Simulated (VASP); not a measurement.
# VASP 6.6.1 run: KMgH$_{3}$

INCAR

```
EDIFF = 1E-7
ISIF = 2
LWAVE = .FALSE.
NELM = 69
LREAL = .FALSE.
ENCUT = 520
NBANDS = 15
NSW = 0
LASPH = .TRUE.
PREC = Accurate
ALGO = VeryFast
IBRION = -1
ISMEAR = -1
LCHARG = .FALSE.
SIGMA = 0.02
GGA = PE
AMIX = 0.05
```

KPOINTS

```
KPOINTS created by Atomic Simulation Environment
0
Gamma
6 6 6
0 0 0
```

POSCAR

```
K  Mg H
 1.0000000000000000
     4.2215337415000000    0.0000000000000000    0.0000000000000000
     0.0000000000000000    4.2215337415000000    0.0000000000000000
     0.0000000000000000    0.0000000000000000    4.2215337415000000
 K   Mg  H
   1   1   3
Cartesian
  0.0000000000000000  0.0000000000000000  0.0000000000000000
  2.1107668707500000  2.1107668707500000  2.1107668707500000
  0.0000000000000000  2.1107668707500000  2.1107668707500000
  2.1107668707500000  0.0000000000000000  2.1107668707500000
  2.1107668707500000  2.1107668707500000  0.0000000000000000
```

The recommended PBE PAW datasets give the neutral cell 14 valence electrons.

Command

```
mpirun -np 1 vasp_std
```

Q: How does this run end, and what does it give?

A: It converged. Results: gap between bands v and c on the k mesh 1.98 eV; least direct gap on the k mesh 3.80 eV; pressure -3.9 GPa. Band v is the last that the valence electrons fill when counted band by band, and c is the next.

OSZICAR

```
N       E                     dE             d eps       ncg     rms          rms(c)
RMM:   1     0.783231529596E+02    0.78323E+02   -0.36105E+03   300   0.615E+02
RMM:   2     0.175717787677E+02   -0.60751E+02   -0.79173E+02   300   0.137E+02
RMM:   3    -0.106824059815E+02   -0.28254E+02   -0.24321E+02   300   0.744E+01
RMM:   4    -0.136880881166E+02   -0.30057E+01   -0.30864E+01   300   0.348E+01
RMM:   5    -0.147026674998E+02   -0.10146E+01   -0.45580E+00   300   0.131E+01
RMM:   6    -0.148156620425E+02   -0.11299E+00   -0.11621E+00   300   0.620E+00
RMM:   7    -0.148674935670E+02   -0.51832E-01   -0.44886E-01   300   0.374E+00
RMM:   8    -0.148956938351E+02   -0.28200E-01   -0.24992E-01   300   0.268E+00
RMM:   9    -0.149294209922E+02   -0.33727E-01   -0.31810E-01  1084   0.204E+00
RMM:  10    -0.149403273837E+02   -0.10906E-01   -0.90461E-02  1136   0.102E+00
...
RMM:  22    -0.138660703966E+02   -0.10296E-04   -0.81350E-05  1014   0.402E-02    0.405E-02
RMM:  23    -0.138660769785E+02   -0.65819E-05   -0.42558E-05  1045   0.302E-02    0.426E-03
RMM:  24    -0.138660799237E+02   -0.29451E-05   -0.21678E-05  1058   0.183E-02    0.467E-03
RMM:  25    -0.138660814607E+02   -0.15371E-05   -0.99713E-06  1018   0.123E-02    0.690E-03
RMM:  26    -0.138660817482E+02   -0.28747E-06   -0.47559E-06  1026   0.922E-03    0.315E-03
RMM:  27    -0.138660819684E+02   -0.22014E-06   -0.24270E-06  1004   0.705E-03    0.164E-03
RMM:  28    -0.138660821509E+02   -0.18258E-06   -0.12704E-06   892   0.502E-03    0.135E-03
RMM:  29    -0.138660822988E+02   -0.14792E-06   -0.66030E-07   813   0.367E-03    0.532E-04
RMM:  30    -0.138660823478E+02   -0.48933E-07   -0.36324E-07   727   0.272E-03
   1 F= -.13866082E+02 E0= -.13866082E+02  d E =-.716359E-13
```

On sound settings PBE gives a gap of 1.98 eV on its mesh and a pressure of -3.9 GPa for the intended cell.

The VASP run behind this (5 atoms in its input) took 35 s (wall time) on one MPI rank of Intel Xeon Platinum 8488C. The host was shared, so the time is rough.
